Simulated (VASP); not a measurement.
A run of VASP 6.6.1:

INCAR

```
PREC     = Accurate       # precision mode
ENCUT    = 520            # plane-wave cutoff, eV
EDIFF    = 1E-6           # SCF threshold, eV
ISMEAR   = 0              # smearing method
SIGMA    = 0.028000000000000004 # smearing width, eV
LREAL    = False          # projectors in reciprocal space
LASPH    = True           # aspherical terms in the spheres
NELM     = 100            # most SCF steps
ALGO     = Normal         # electronic algorithm
ISIF     = 2              # what is computed and relaxed
LWAVE    = False          # write WAVECAR
LCHARG   = True           # write CHGCAR
ISPIN    = 2              # spin polarisation
MAGMOM   = 0 0 3          # initial moments
LORBIT   = 11             # projections on sites
LMAXMIX  = 4              # l up to which the mixer works
GGA      = PE             # functional
LELF     = True           # ELF
LVHAR    = True
```

Contents of KPOINTS:

```
Automatic mesh
0
Gamma
  8 8 4
```

POSCAR

```
FeI2
1.0
    4.0400000000      0.0000000000      0.0000000000
   -2.0200000000      3.4987426313      0.0000000000
    0.0000000000      0.0000000000      6.7500000000
I Fe
2 1
Direct
    0.6666666667      0.3333333333      0.7500000000
    0.3333333333      0.6666666667      0.2500000000
    0.0000000000      0.0000000000      0.0000000000
```

Potentials or basis: VASP PAW PBE potentials, release 64 (I, Fe).

Run with:

```bash
$ cat potpaw_PBE.64/I/POTCAR potpaw_PBE.64/Fe/POTCAR > POTCAR
$ mpirun -np 1 vasp_std > vasp.out
```

Hardware: 1 thread of Intel(R) Xeon(R) Platinum 8488C (Sapphire Rapids), with other jobs on the host.

Task: Estimate the wall time of this run.

Result: Wall time 2.8 min on 1 thread of Intel(R) Xeon(R) Platinum 8488C (Sapphire Rapids) (shared host), peak memory 0.29 GiB. Counts: scf iterations 18, k points 35.
